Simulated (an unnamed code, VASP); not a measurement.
# LiMoO2 in two plane-wave programs, part 2 of 2

Aim: how closely do two programs agree when they are given the same cell, functional and k mesh?

VASP 6.6.1 and the unnamed code.

So far. Step 2 (unnamed code: single point, LDA): The run ends at a pressure of -9.82 GPa, with forces up to 0.43 eV/Å.

## Step 3: VASP: single point, LDA

Level of this step: LDA, no spin polarisation; plane waves and PAW (Mo_sv, Mo_sv, O, Li_sv) (VASP).

The same cell, functional (in two slightly different forms), mesh and smearing now go to VASP, with its own data sets and cutoff.

Lines of VASP's logs that name or quote its potential files are left out.

File INCAR:

```
SYSTEM = LiMoO2
PREC = Accurate
ENCUT = 500
EDIFF = 1E-05
NELM = 100
ISMEAR = 0
SIGMA = 0.05
LREAL = .FALSE.
ALGO = Normal
GGA = CA
NBANDS = 74
LWAVE = .FALSE.
LCHARG = .FALSE.
KPAR = 2
NCORE = 4
ICORELEVEL = 1
```

File POSCAR:

```
LiMoO2
1.0
    5.5385403152      0.0000000000      0.0000000000
    2.7692701576     -4.7965166130      0.0000000000
    2.7692701576      1.5988388710     -5.3498341490
Mo Mo O Li
1 3 8 4
Direct
    0.0000000000      0.5000000000      0.0000000000
    0.0000000000      0.0000000000      0.0000000000
    0.5000000000      0.5000000000      0.0000000000
    0.5000000000      0.0000000000      0.0000000000
    0.5072135800      0.7463932100      0.7391796300
    0.5072135800      0.2463932100      0.7391796300
    0.0072135800      0.7463932100      0.7391796300
    0.0072135800      0.2463932100      0.7391796300
    0.4927864200      0.2536067900      0.2608203700
    0.4927864200      0.7536067900      0.2608203700
    0.9927864200      0.2536067900      0.2608203700
    0.9927864200      0.7536067900      0.2608203700
    0.0000000000      0.0000000000      0.5000000000
    0.0000000000      0.5000000000      0.5000000000
    0.5000000000      0.0000000000      0.5000000000
    0.5000000000      0.5000000000      0.5000000000
```

File KPOINTS:

```
Automatic mesh
0
Gamma
3 3 2
0 0 0
```

Potentials, in the order of the species: Mo_sv, Mo_sv, O and Li_sv (PBE family, release 64).

Command:

```bash
$ mpirun -np 8 vasp_std
```

Numbers of over 12 decimals in the logs are rounded to 6 here.

What it wrote:

```text
[banner, memory and clock lines left out]
running    8 mpi-ranks, on    1 nodes
 distrk:  each k-point on    4 cores,    2 groups
 distr:  one band on    4 cores,    1 groups

 POSCAR found type information on POSCAR MoMoO Li
 POSCAR found :  4 types and      16 ions
|                                                                             |
|               ----> ADVICE to this user running VASP <----                  |
|                                                                             |
|     You enforced a specific xc type in the INCAR file but a different       |
|     [... a line on the potential file left out ...]
|     I HOPE YOU KNOW WHAT YOU ARE DOING!                                     |
|                                                                             |

 LDA part: xc-table for (Slater(with rela. corr.)+CA(PZ))
 , standard interpolation
|                                                                             |
|           W    W    AA    RRRRR   N    N  II  N    N   GGGG   !!!           |
|           W    W   A  A   R    R  NN   N  II  NN   N  G    G  !!!           |
|           W    W  A    A  R    R  N N  N  II  N N  N  G       !!!           |
|           W WW W  AAAAAA  RRRRR   N  N N  II  N  N N  G  GGG   !            |
|           WW  WW  A    A  R   R   N   NN  II  N   NN  G    G                |
|           W    W  A    A  R    R  N    N  II  N    N   GGGG   !!!           |
|                                                                             |
|     Your reciprocal lattice and k-lattice belong to different lattice       |
|     classes:                                                                |
|                                                                             |
|        The reciprocal lattice is rhombohedral (trigonal),                   |
|        whereas your k-lattice is base-centered monoclinic.                  |
|                                                                             |
|     Results are often still useful ...                                      |
|                                                                             |

 POSCAR, INCAR and KPOINTS ok, starting setup
 FFT: planning ... GRIDC
 FFT: planning ... GRID_SOFT
 FFT: planning ... GRID
 WAVECAR not read
 entering main loop
       N       E                     dE             d eps       ncg     rms          rms(c)
DAV:   1     0.124089262142E+04    0.12409E+04   -0.64477E+04  1184   0.166E+03
DAV:   2    -0.649352182426E+02   -0.13058E+04   -0.12555E+04  1320   0.499E+02
DAV:   3    -0.149476065612E+03   -0.84541E+02   -0.83253E+02  1446   0.125E+02
DAV:   4    -0.155691247909E+03   -0.62152E+01   -0.61898E+01  2040   0.223E+01
DAV:   5    -0.156021945995E+03   -0.33070E+00   -0.33048E+00  1592   0.419E+00    0.650E+01
DAV:   6    -0.136633036042E+03    0.19389E+02   -0.90514E+01  1316   0.433E+01    0.168E+01
DAV:   7    -0.135491130155E+03    0.11419E+01   -0.10518E+01  1352   0.160E+01    0.168E+01
DAV:   8    -0.135225960634E+03    0.26517E+00   -0.25821E+00  1306   0.837E+00    0.411E+00
DAV:   9    -0.135105692754E+03    0.12027E+00   -0.21989E-01  1520   0.253E+00    0.144E+00
DAV:  10    -0.135087740513E+03    0.17952E-01   -0.11479E-01  1416   0.162E+00    0.725E-01
DAV:  11    -0.135087614059E+03    0.12645E-03   -0.14163E-02  1564   0.496E-01    0.305E-01
DAV:  12    -0.135087660941E+03   -0.46882E-04   -0.22806E-03  1302   0.269E-01    0.187E-01
DAV:  13    -0.135087445332E+03    0.21561E-03   -0.79216E-04  1394   0.150E-01    0.363E-02
DAV:  14    -0.135087431441E+03    0.13891E-04   -0.47994E-05  1260   0.317E-02    0.931E-03
DAV:  15    -0.135087431001E+03    0.43962E-06   -0.37811E-06   630   0.922E-03
   1 F= -.13508743E+03 E0= -.13507937E+03  d E =-.161275E-01
```

OUTCAR, selected parts (step 3):

```text
ion  position               nearest neighbor table
   1  0.000  0.500  0.000-   6 2.12  10 2.12  12 2.12   8 2.12   7 2.12  11 2.12   3 2.77   3 2.77
                             4 2.77   2 2.77   4 2.77   2 2.77
   2  0.000  0.000  0.000-   5 2.12   9 2.12  11 2.12   7 2.12  12 2.12   8 2.12   4 2.77   4 2.77
                             3 2.77   3 2.77   1 2.77   1 2.77
   3  0.500  0.500  0.000-   8 2.12  12 2.12  10 2.12   6 2.12   5 2.12   9 2.12   1 2.77   1 2.77
                             4 2.77   4 2.77   2 2.77   2 2.77
   4  0.500  0.000  0.000-   7 2.12  11 2.12   9 2.12   5 2.12  10 2.12   6 2.12   2 2.77   2 2.77
                             3 2.77   1 2.77   3 2.77   1 2.77
   5  0.507  0.746  0.739-  14 2.05  16 2.05  15 2.05   2 2.12   4 2.12   3 2.12
   6  0.507  0.246  0.739-  13 2.05  15 2.05  16 2.05   1 2.12   3 2.12   4 2.12
   7  0.007  0.746  0.739-  14 2.05  16 2.05  13 2.05   4 2.12   2 2.12   1 2.12
   8  0.007  0.246  0.739-  13 2.05  15 2.05  14 2.05   3 2.12   1 2.12   2 2.12
   9  0.493  0.254  0.261-  14 2.05  16 2.05  15 2.05   2 2.12   4 2.12   3 2.12
  10  0.493  0.754  0.261-  13 2.05  15 2.05  16 2.05   1 2.12   3 2.12   4 2.12
  11  0.993  0.254  0.261-  14 2.05  16 2.05  13 2.05   4 2.12   2 2.12   1 2.12
  12  0.993  0.754  0.261-  13 2.05  15 2.05  14 2.05   3 2.12   1 2.12   2 2.12
  13  0.000  0.000  0.500-   6 2.05   8 2.05  10 2.05  12 2.05  11 2.05   7 2.05
  14  0.000  0.500  0.500-   5 2.05   7 2.05   9 2.05  11 2.05   8 2.05  12 2.05
  15  0.500  0.000  0.500-   6 2.05   8 2.05  10 2.05  12 2.05   5 2.05   9 2.05
  16  0.500  0.500  0.500-   5 2.05   7 2.05   9 2.05  11 2.05  10 2.05   6 2.05

  LATTYP: Found a trigonal (rhomboedric) cell.
 ALAT       =     6.2326453744
 COS(alpha) =     0.6051648461

 Subroutine GETGRP returns: Found 12 space group operations
 (whereof  4 operations were pure point group operations)

The static configuration has the point symmetry C_2h.
 The point group associated with its full space group is D_3d.

 Found      8 irreducible k-points:

   k-points           NKPTS =      8   k-points in BZ     NKDIM =      8   number of bands    NBANDS=     74

   dimension x,y,z NGX =    40 NGY =   40 NGZ =   48
   dimension x,y,z NGXF=    80 NGYF=   80 NGZF=   96

   ENCUT  =  500.0 eV  36.75 Ry    6.06 a.u.  10.10 10.10 11.36*2*pi/ulx,y,z

   NELECT =     116.0000    total number of electrons

 k-points in reciprocal lattice and weights: Automatic mesh
   0.00000000  0.00000000  0.00000000       0.056
   0.33333333  0.00000000  0.00000000       0.111
   0.00000000  0.33333333 -0.00000000       0.222
  -0.33333333  0.33333333  0.00000000       0.111
   0.00000000  0.00000000  0.50000000       0.056
   0.33333333  0.00000000  0.50000000       0.111
   0.00000000  0.33333333  0.50000000       0.222
  -0.33333333  0.33333333  0.50000000       0.111

 the core state eigenenergies are
   1-  1s -19808.4119  2s  -2788.5841  2p  -2491.5831  3s   -465.7099  3p   -368.4161
       3d   -210.2463
   2-  1s -19808.4121  2s  -2788.5842  2p  -2491.5833  3s   -465.7100  3p   -368.4162
       3d   -210.2464
   3-  1s -19808.4121  2s  -2788.5842  2p  -2491.5833  3s   -465.7100  3p   -368.4162
       3d   -210.2464
   4-  1s -19808.4121  2s  -2788.5842  2p  -2491.5833  3s   -465.7100  3p   -368.4162
       3d   -210.2464
   5-  1s   -498.2895
   6-  1s   -498.2894
   7-  1s   -498.2894
   8-  1s   -498.2894
   9-  1s   -498.2895
  10-  1s   -498.2894
  11-  1s   -498.2894
  12-  1s   -498.2894
  13-
  14-
  15-
  16-

 E-fermi :   8.7895

 k-point     1 :       0.0000    0.0000    0.0000
  band No.  band energies     occupation
    ...
     54       5.7693      2.00000
     55       5.7693      2.00000
     56       6.8194      2.00000
     57       8.1278      2.00000
     58       8.1278      2.00000
     59      11.3884      0.00000
     60      11.3884      0.00000
     61      11.4297      0.00000
     62      11.4297      0.00000
     63      11.4297      0.00000
    ...

 k-point     2 :       0.3333    0.0000    0.0000
  band No.  band energies     occupation
    ...
     53       5.9897      2.00000
     54       6.9929      2.00000
     55       7.0235      2.00000
     56       7.0235      2.00000
     57       8.2364      2.00000
     58       8.8317      0.23268
     59       9.3393      0.00000
     60       9.3393      0.00000
     61       9.8538      0.00000
     62      10.3313      0.00000
    ...

 k-point     3 :       0.0000    0.3333   -0.0000
  band No.  band energies     occupation
    ...
     54       6.9213      2.00000
     55       6.9213      2.00000
     56       7.0660      2.00000
     57       8.0104      2.00000
     58       8.7932      0.91694
     59       9.3117      0.00000
     60       9.3117      0.00000
     61       9.6253      0.00000
     62      10.3349      0.00000
     63      11.2881      0.00000
    ...

  Total       -7.9914474     -7.9914474     -7.3731372      0.0000000      0.0000000      0.0000000
  in kB      -90.0895537    -90.0895537    -83.1191901      0.0000000      0.0000000      0.0000000
  external PRESSURE =     -87.7660992 kB  Pullay stress =       0.0000000 kB

  energy-cutoff  :      500.00
  volume of cell :      142.12
      direct lattice vectors                 reciprocal lattice vectors
     5.538540315  0.000000000  0.000000000     0.180552987  0.104242316  0.124614455
     2.769270158 -4.796516613  0.000000000     0.000000000 -0.208484632 -0.062307227
     2.769270158  1.598838871 -5.349834149     0.000000000  0.000000000 -0.186921682

 POSITION                                       TOTAL-FORCE (eV/Angst)
 -----------------------------------------------------------------------------------
      1.38464     -2.39826      0.00000         0.000000      0.000000      0.000000
      0.00000      0.00000      0.00000         0.000000      0.000000      0.000000
      4.15391     -2.39826      0.00000         0.000000     -0.000000      0.000000
      2.76927      0.00000      0.00000         0.000000      0.000000      0.000000
      6.92318     -2.39826     -3.95449        -0.000000      0.000000     -0.359418
      5.53854      0.00000     -3.95449        -0.000001     -0.000001     -0.359399
      4.15391     -2.39826     -3.95449         0.000000      0.000002     -0.359399
      2.76927      0.00000     -3.95449         0.000001     -0.000001     -0.359399
      4.15391     -0.79942     -1.39535         0.000000     -0.000000      0.359418
      5.53854     -3.19768     -1.39535         0.000001      0.000001      0.359399
      6.92318     -0.79942     -1.39535         0.000000     -0.000002      0.359399
      8.30781     -3.19768     -1.39535        -0.000001      0.000001      0.359399
      1.38464      0.79942     -2.67492         0.000000      0.000000      0.000000
      2.76927     -1.59884     -2.67492         0.000000      0.000000      0.000000
      4.15391      0.79942     -2.67492         0.000000      0.000000      0.000000
      5.53854     -1.59884     -2.67492         0.000000      0.000000      0.000000
 -----------------------------------------------------------------------------------
    total drift:                                0.000000     -0.000000      0.000000

  FREE ENERGIE OF THE ION-ELECTRON SYSTEM (eV)
  ---------------------------------------------------
  free  energy   TOTEN  =      -135.0874310014 eV

  energy  without entropy=     -135.0713034720  energy(sigma->0) =     -135.07936724

[... 3 further parts left out ...]
```

This run has no spin polarisation, although Mo can carry a moment. The k-mesh is coarse for a metal.

## Step 4: Differences

Known differences besides the PAW data sets themselves: the two LDA forms differ slightly; the cutoff is 420 eV in the unnamed code and 500 eV in VASP; the unnamed code makes its cores anew for this functional, VASP keeps those of its PBE data sets. Total energies have different zeros and are not compared.

Compared:

| quantity | unnamed code | VASP | difference |
| --- | --- | --- | --- |
| pressure (GPa) | -9.82 | -8.78 | -1.04 |

Forces on 10 of the 16 atoms, picked by the larger force of the two programs (eV/Å; atoms numbered as in POSCAR):

| atom | unnamed code x, y, z | VASP x, y, z |
| --- | --- | --- |
| Mo1 | 0.000, 0.000, 0.000 | 0.000, 0.000, 0.000 |
| Mo3 | 0.000, 0.000, 0.000 | 0.000, 0.000, 0.000 |
| O5 | 0.002, 0.001, -0.432 | 0.000, 0.000, -0.359 |
| O6 | 0.002, 0.001, -0.432 | 0.000, 0.000, -0.359 |
| O7 | 0.002, 0.001, -0.432 | 0.000, 0.000, -0.359 |
| O8 | 0.002, 0.001, -0.432 | 0.000, 0.000, -0.359 |
| O9 | -0.002, -0.001, 0.432 | 0.000, 0.000, 0.359 |
| O10 | -0.002, -0.001, 0.432 | 0.000, 0.000, 0.359 |
| O11 | -0.002, -0.001, 0.432 | 0.000, 0.000, 0.359 |
| O12 | -0.002, -0.001, 0.432 | 0.000, 0.000, 0.359 |

The forces differ by 30 meV/Å r.m.s., which is 20.1 % of the r.m.s. force of 0.15 eV/Å (both taken over all components). The unnamed code's pressure holds a Pulay correction of 0.90 GPa; VASP's holds none.

## Step 5: Further runs

The difference is large enough to ask for its cause, so further runs change the set-up of one program at a time, as the table lists.

| run | r.m.s. force difference (meV/Å) |
| --- | --- |
| as above | 30 |
| cores kept as stored, as VASP does, whose cores stay as stored | 25 |
| unnamed code's larger PAW set (cutoff 900 eV) | 29 |
| norm-conserving potentials (cutoff 1143 eV) | 39 |

Wall times of the further runs, in the table's order: the unnamed code 0.81 s, the unnamed code 3 s and the unnamed code 3.7 s, on 4 threads of Intel Xeon 6975P-C (Granite Rapids), shared host.

## Step 6: What came out

```yaml
r_m_s_force_difference_single_point_lda: 30 meV/Å
difference_in_pressure_single_point_lda: -1.0 GPa
```

What this shows: The r.m.s. force difference is 30 meV/Å (single point, LDA), beyond the 12 meV/Å picked in this series as the mark of a large difference. Also far apart in the single point, LDA pair: the difference in pressure, -1.0 GPa. For single point, LDA: no further run halves the r.m.s. force difference; only the unnamed code's side was varied. Differences of this kind measure data sets and numerical settings, not the functional's error against experiment.

[Lines on the potential files, build, host, timing and source positions are cut from VASP's logs without a mark.]

[Logs are printed without paths, hosts, clocks, repeated set-up lines and the standing remarks that a program may print on its own settings, such as how far it seeks lower states.]

[Hosts, paths, dates, database ids (printed as entryN), source tags and the programs' standing remarks are cut or masked in the printed files.]
